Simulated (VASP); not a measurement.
PmSe:

```xyz
2
Lattice="0.0000 2.9605 2.9605 2.9605 0.0000 2.9605 2.9605 2.9605 0.0000" Properties=species:S:1:pos:R:3 pbc="T T T"
Pm    0.0000    0.0000    0.0000
Se    2.9605    2.9605    2.9605
```

The cell comes from a database or a generator and needn't be the stable form of this composition.

* Program: VASP 6.6.1
* Task: relaxation of cell and atoms
* Functional: LAK
* Potentials or basis: VASP PAW PBE potentials, release 64 (Pm, Se)
* Cutoff: 600 eV
* k mesh: 8 × 8 × 8
* Occupations: gaussian, width 0.05 eV
* Spin: collinear spin, ferromagnetic start
* Starting moments: [4.0, 0.0] μB

At the start: pressure 7.6 GPa; volume 25.95 Å³/atom.

Question: Where does the relaxation end?

Answer: Over 8 steps the energy falls by 69.5 meV/atom and the volume is 29.13 Å³/atom (+12.3 %); space group Fm-3m (No. 225, to 0.05 Å); moment 4.89 μB per cell.

Step by step:
| step | energy change (eV) | largest force (eV/Å) | pressure (GPa) | volume (Å³) |
| --- | --- | --- | --- | --- |
| 1 | 0.0000 | 0.0000 | 7.64 | 51.90 |
| 2 | -0.1108 | 0.0000 | -2.54 | 61.76 |
| 3 | -0.1390 | 0.0000 | 0.09 | 58.34 |
| 4 | -0.1389 | 0.0000 | -0.29 | 58.48 |
| 5 | -0.1388 | 0.0000 | 0.21 | 58.06 |
| 6 | -0.1390 | 0.0000 | -0.15 | 58.33 |
| 7 | -0.1390 | 0.0000 | 0.09 | 58.22 |
| 8 | -0.1390 | 0.0000 | -0.05 | 58.26 |

Final structure:
```
CELL_PARAMETERS angstrom
0.00000 3.07695 3.07695
3.07695 0.00000 3.07695
3.07695 3.07695 0.00000
ATOMIC_POSITIONS crystal
Pm 0.00000 0.00000 0.00000
Se 0.50000 0.50000 0.50000
```

Caveat: the magnetic or orbital state may not be the lowest; the PAW data sets were made with another functional, which shifts forces and pressure a little; without U or exact exchange the f levels are misplaced, which can close gaps and shift moments and volumes.

Time and hardware: the LAK cell relaxation behind this (2 atoms in its input) needed 17 min on one MPI rank of Intel Xeon Platinum 8559C (Emerald Rapids). Launch command: `mpirun -np 1 vasp_std > vasp.out`. The host was shared with other jobs.
